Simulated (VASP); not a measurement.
# InAg3 (P-6m2) in VASP: single point with PBEsol

Aim: the single point of InAg3 with PBEsol.

All numbers are computed with VASP 6.6.1; they aren't measurements. Logs are shortened: lines on timing, memory, paths and dates and some standing lists are left out, and cuts for length are marked.

## (1) The cell of the first run

The structure is hexagonal, space group P-6m2 (No. 187). Conventional cell: a = 3.086 Å, b = 3.086 Å, c = 9.473 Å, α = 90.00°, β = 90.00°, γ = 120.00°. Within 3.9 Å of In (site symmetry -6m2) lie 6 Ag at 2.99 Å and 6 In at 3.09 Å. Within 3.9 Å of Ag (site symmetry -6m2) lie 12 Ag at 2.94 to 3.09 Å. Within 3.9 Å of Ag (site symmetry 3m) lie 9 Ag at 2.94 to 3.09 Å and 3 In at 2.99 Å.

## (2) Single point, PBEsol

Input file INCAR:

```
PREC = Accurate
ENCUT = 520
EDIFF = 1E-7
ISMEAR = 0
SIGMA = 0.1
LREAL = False
LASPH = True
NELM = 100
ALGO = Normal
ISIF = 2
LWAVE = False
LCHARG = False
GGA = PS
NBANDS = 31
```

Input file KPOINTS:

```
regular mesh
0
Gamma
  10 10 3
```

Input file POSCAR:

```
InAg3
1.0
    3.0855157900      0.0000000000      0.0000000000
   -1.5427579000      2.6721350600      0.0000000000
    0.0000000000      0.0000000000      9.4732590000
In Ag
1 3
Direct
    0.0000000000      0.0000000000      0.0000000000
    0.0000000000      0.0000000000      0.5000000000
    0.3333333333      0.6666666667      0.2531950000
    0.3333333333      0.6666666667      0.7468050000
```

Potentials or basis: VASP PAW PBE potentials, release 64 (In_d, Ag).

Started as:

```
$ cat potpaw_PBE.64/In_d/POTCAR potpaw_PBE.64/Ag/POTCAR > POTCAR
$ mpirun -np 1 vasp_std > vasp.out
```

OUTCAR:

```text
PREC = Accurate
   ENCUT = 520
   EDIFF = 1E-7
   ISMEAR = 0
   LREAL = False
   LASPH = True
   NELM = 100
   ISIF = 2
   GGA = PS

 ion  position               nearest neighbor table
   1  0.000  0.000  0.000-   3 2.99   4 2.99   3 2.99   4 2.99   3 2.99   4 2.99
   2  0.000  0.000  0.500-   3 2.94   4 2.94   3 2.94   4 2.94   3 2.94   4 2.94
   3  0.333  0.667  0.253-   2 2.94   2 2.94   2 2.94   1 2.99   1 2.99   1 2.99
   4  0.333  0.667  0.747-   2 2.94   2 2.94   2 2.94   1 2.99   1 2.99   1 2.99

  LATTYP: Found a hexagonal cell.
 ALAT       =     3.0855157900
 C/A-ratio  =     3.0702351389

  Lattice vectors:

 A1 = (   3.0855157900,   0.0000000000,   0.0000000000)
 A2 = (  -1.5427579000,   2.6721350600,   0.0000000000)
 A3 = (   0.0000000000,   0.0000000000,   9.4732590000)

Analysis of symmetry for initial positions (statically):
=====================================================================
 Subroutine PRICEL returns:
 Original cell was already a primitive cell.

 Routine SETGRP: Setting up the symmetry group for a
 hexagonal supercell.

 Subroutine GETGRP returns: Found 12 space group operations
 (whereof 12 operations were pure point group operations)
 out of a pool of 24 trial point group operations.

The static configuration has the point symmetry D_3h.

Analysis of symmetry for dynamics (positions and initial velocities):
=====================================================================
 Subroutine PRICEL returns:
 Original cell was already a primitive cell.

 Routine SETGRP: Setting up the symmetry group for a
 hexagonal supercell.

 Subroutine GETGRP returns: Found 12 space group operations
 (whereof 12 operations were pure point group operations)
 out of a pool of 24 trial point group operations.

The dynamic configuration has the point symmetry D_3h.

 Subroutine INISYM returns: Found 12 space group operations
 (whereof 12 operations are pure point group operations),
 and found     1 'primitive' translations

----------------------------------------------------------------------------------------

                                     Primitive cell

  volume of cell :      78.1062

  direct lattice vectors                    reciprocal lattice vectors
     3.085515790  0.000000000  0.000000000     0.324094922  0.187116291  0.000000000
    -1.542757900  2.672135060  0.000000000     0.000000000  0.374232581  0.000000000
     0.000000000  0.000000000  9.473259000     0.000000000  0.000000000  0.105560293

  length of vectors
     3.085515790  3.085515794  9.473259000     0.374232581  0.374232581  0.105560293

  position of ions in fractional coordinates (direct lattice)
     0.000000000  0.000000000  0.000000000
     0.000000000  0.000000000  0.500000000
     0.333333333  0.666666667  0.253195000
     0.333333333  0.666666667  0.746805000

  ion indices of the primitive-cell ions
   primitive index   ion index
                 1           1
                 2           2
                 3           3
                 4           4

----------------------------------------------------------------------------------------

 KPOINTS: regular mesh

Automatic generation of k-mesh.
 Grid dimensions read from file:
 generate k-points for:   10   10    3

 Generating k-lattice:

  Cartesian coordinates                     Fractional coordinates (reciprocal lattice)
     0.032409492  0.018711629  0.000000000     0.100000000 -0.000000000  0.000000000
     0.000000000  0.037423258  0.000000000     0.000000000  0.100000000  0.000000000
     0.000000000  0.000000000  0.035186764     0.000000000  0.000000000  0.333333333

  Length of vectors
     0.037423258  0.037423258  0.035186764

  Shift w.r.t. Gamma in fractional coordinates (k-lattice)
     0.000000000  0.000000000  0.000000000

 Subroutine IBZKPT returns following result:
 ===========================================

 Found     28 irreducible k-points:

 Following reciprocal coordinates:
            Coordinates               Weight
  0.000000  0.000000  0.000000      1.000000
  0.100000  0.000000  0.000000      6.000000
  0.200000  0.000000  0.000000      6.000000
  0.300000 -0.000000  0.000000      6.000000
  0.400000  0.000000  0.000000      6.000000
  0.500000  0.000000  0.000000      3.000000
[... 16 lines left out ...]
  0.300000  0.100000  0.333333     24.000000
  0.400000  0.100000  0.333333     24.000000
 [... further k-points ...]
   k-points           NKPTS =     28   k-points in BZ     NKDIM =     28   number of bands    NBANDS=     31
   number of dos      NEDOS =    301   number of ions     NIONS =      4
   total plane-waves  NPLWV =  40320
   dimension x,y,z NGX =    24 NGY =   24 NGZ =   70
   dimension x,y,z NGXF=    48 NGYF=   48 NGZF=  140
   ions per type =               1   3
   NGX,Y,Z   is equivalent  to a cutoff of  12.93, 12.93, 12.28 a.u.
   NGXF,Y,Z  is equivalent  to a cutoff of  25.86, 25.86, 24.57 a.u.
 SYSTEM =  unknown system
   PREC   = accura    normal or accurate (medium, high low for compatibility)
   ISTART =      0    job   : 0-new  1-cont  2-samecut
   ICHARG =      2    charge: 1-file 2-atom 10-const
   ISPIN  =      1    spin polarized calculation?
   LNONCOLLINEAR =      F non collinear calculations
   LSORBIT =      F    spin-orbit coupling
   LASPH  =      T    aspherical Exc in radial PAW
   ENCUT  =  520.0 eV  38.22 Ry    6.18 a.u.   5.74  5.74 17.61*2*pi/ulx,y,z
   NELM   =    100;   NELMIN=  2; NELMDL= -5     # of ELM steps
   EDIFF  = 0.1E-06   stopping-criterion for ELM
   LREAL  =      F    real-space projection
   EDIFFG = 0.1E-05   stopping-criterion for IOM
   NSW    =      0    number of steps for IOM
   IBRION =     -1    ionic relax: 0-MD 1-quasi-New 2-CG
   NFREE  =      0    steps in history (QN), initial steepest desc. (CG)
   ISIF   =      2    stress and relaxation
   ISYM   =      2    0-nonsym 1-usesym 2-fastsym
   POTIM  = 0.5000    time-step for ionic-motion
   TEBEG  =    0.0;   TEEND  =   0.0 temperature during run
   PSTRESS=    0.0 pullay stress
   NELECT =      46.0000    total number of electrons
   NUPDOWN=      -1.0000    fix difference up-down
   EMIN   =  10.00;   EMAX   =-10.00  energy-range for DOS
   EFERMI =   0.00;   METHOD = LEGACY
   ISMEAR =     0;   SIGMA  =   0.10  broadening in eV -4-tet -1-fermi 0-gaus
   EFERMI_NEDOS =   21; number of points for ismear=-14 and -15
   IALGO  =     38    algorithm
   IMIX   =      4    mixing-type and parameters
     AMIX     =   0.40;   BMIX     =  1.00
     AMIX_MAG =   1.60;   BMIX_MAG =  1.00
  volume/ion in A,a.u.               =      19.53       131.77
  Fermi-wavevector in a.u.,A,eV,Ry     =   1.372247  2.593171 25.620606  1.883061
  Thomas-Fermi vector in A             =   2.497871
   LORBIT       =      0    0 simple, 1 ext, 2 COOP (PROOUT), +10 PAW based schemes
   GGA     = PS    functional components
   LHFCALC =     F    Hartree Fock is set to
   AEXX    =    0.0000 exact exchange contribution
   IVDW    =     0    specifies the selected vdW correction
   LEPSILON=     F    determine dielectric tensor
   LRPA    =     F    only Hartree local field effects (RPA)
 non-spin polarized calculation
 Gauss-broadening in eV      SIGMA  =   0.10
  energy-cutoff  :      520.00
  volume of cell :       78.11
 maximum number of plane-waves:      2118
 NGX is ok and might be reduce to    24
   NGX = 11   NGY = 11   NGZ = 35

 number of electron      46.0000018 magnetization

 Free energy of the ion-electron system (eV)
  ---------------------------------------------------
  ext. energy  EPLUGINS =         0.00000000
  ---------------------------------------------------
  free energy    TOTEN  =       -12.69956660 eV

  energy without entropy =      -12.69442681  energy(sigma->0) =      -12.69699671

 E-fermi :   7.7917     XC(G=0): -11.6997

 val. band max:        7.7754767774   @ k =   0.2000   0.1000   0.3333
 cond. band min:       7.8722174007   @ k =   0.4000   0.0000   0.0000
 fundamental gap:      0.0967406233
 Fermi energy:         7.7917461435

 k-point     1 :       0.0000    0.0000    0.0000
  band No.  band energies     occupation
      1      -7.2066      2.00000
      2      -7.1401      2.00000
      3      -7.1401      2.00000
      4      -6.7561      2.00000
      5      -6.7561      2.00000
      6      -1.8271      2.00000
[... 23 lines left out ...]
     30      20.1453      0.00000
     31      21.9328      0.00000

 k-point     2 :       0.1000    0.0000    0.0000
  band No.  band energies     occupation
      1      -7.1872      2.00000
      2      -7.1367      2.00000
      3      -7.0914      2.00000
      4      -6.7943      2.00000
      5      -6.7637      2.00000
      6      -1.6192      2.00000
[... 23 lines left out ...]
     30      19.7075      0.00000
     31      20.9094      0.00000

 k-point     3 :       0.2000    0.0000    0.0000
  band No.  band energies     occupation
      1      -7.2422      2.00000
      2      -7.0276      2.00000
      3      -6.9614      2.00000
      4      -6.8911      2.00000
      5      -6.7835      2.00000
      6      -0.9918      2.00000
[... 23 lines left out ...]
     30      18.4203      0.00000
     31      18.4661      0.00000

 k-point     4 :       0.3000   -0.0000    0.0000
  band No.  band energies     occupation
      1      -7.3234      2.00000
      2      -7.0050      2.00000
      3      -6.8899      2.00000
      4      -6.8079      2.00000
      5      -6.7957      2.00000
      6       0.0352      2.00000
[... 635 lines left out ...]
     30      17.6545      0.00000
     31      17.8293      0.00000

 k-point    23 :       0.3000    0.1000    0.3333
  band No.  band energies     occupation
      1      -7.3089      2.00000
      2      -7.0508      2.00000
      3      -6.8782      2.00000
      4      -6.8377      2.00000
      5      -6.7064      2.00000
      6       0.7978      2.00000
[... 23 lines left out ...]
     30      16.4340      0.00000
     31      16.6333      0.00000

 k-point    24 :       0.4000    0.1000    0.3333
  band No.  band energies     occupation
      1      -7.3527      2.00000
      2      -7.1064      2.00000
      3      -6.8556      2.00000
      4      -6.7696      2.00000
      5      -6.6534      2.00000
      6       1.8137      2.00000
[... 23 lines left out ...]
     30      15.8217      0.00000
     31      16.2187      0.00000

 [... further k-points ...]

------------------------ aborting loop because EDIFF is reached ----------------------------------------

  FORCE on cell =-STRESS in cart. coord.  units (eV):
  Direction    XX          YY          ZZ          XY          YZ          ZX
  --------------------------------------------------------------------------------------
  -------------------------------------------------------------------------------------
  Total       -2.8679812     -2.8679812     -2.9593930      0.0000000     -0.0000000      0.0000000
  in kB      -58.8303320    -58.8303321    -60.7054427      0.0000001     -0.0000000      0.0000000
  external PRESSURE =     -59.4553689 kB  Pullay stress =       0.0000000 kB

 VOLUME and BASIS-vectors are now :
 -----------------------------------------------------------------------------
  energy-cutoff  :      520.00
  volume of cell :       78.11
      direct lattice vectors                 reciprocal lattice vectors
     3.085515790  0.000000000  0.000000000     0.324094922  0.187116291  0.000000000
    -1.542757900  2.672135060  0.000000000     0.000000000  0.374232581  0.000000000
     0.000000000  0.000000000  9.473259000     0.000000000  0.000000000  0.105560293

 POSITION                                       TOTAL-FORCE (eV/Angst)
 -----------------------------------------------------------------------------------
      0.00000      0.00000      0.00000        -0.000000     -0.000000      0.000000
      0.00000      0.00000      4.73663        -0.000000      0.000000      0.000000
     -0.00000      1.78142      2.39858         0.000000     -0.000000      0.183352
     -0.00000      1.78142      7.07468        -0.000000      0.000000     -0.183352
 -----------------------------------------------------------------------------------
    total drift:                                0.000000     -0.000000     -0.000000

  FREE ENERGIE OF THE ION-ELECTRON SYSTEM (eV)
  ---------------------------------------------------
  free  energy   TOTEN  =       -12.6995666045 eV

  energy  without entropy=      -12.6944268101  energy(sigma->0) =      -12.69699671
```

Run time: 90 s. Hardware: 1 thread of Intel Xeon 8259CL, shared host; peak memory 0.22 GiB.

What came out:

* Free energy: -12.6996 eV
* Pressure: -5.9 GPa
* Largest force: 0.183 eV/Å
* Band gap on the k mesh: zero (bands 23 and 24 overlap by 3.33 eV)

Forces on the atoms (eV/Å):
```
In   0.000  0.000  0.000
Ag   0.000  0.000  0.000
Ag   0.000  0.000  0.183
Ag   0.000  0.000 -0.183
```

Levels at points of the mesh, in eV from the Fermi level:
| k point | band 20 | band 21 | band 22 | band 23 | band 24 | band 25 | band 26 | band 27 |
| --- | --- | --- | --- | --- | --- | --- | --- | --- |
| (0.00, 0.00, 0.00) | -3.64 | -3.64 | -3.19 | -3.19 | -0.95 | 1.79 | 9.78 | 9.83 |
| (0.50, 0.00, 0.00) | -2.92 | -2.50 | -2.15 | -0.16 | 0.47 | 1.75 | 2.31 | 5.34 |

Caveat: the cell stands under tension; the PAW data sets were made with another functional, which shifts forces and pressure a little; spin-orbit coupling is left out, which moves the levels of the heavy elements.
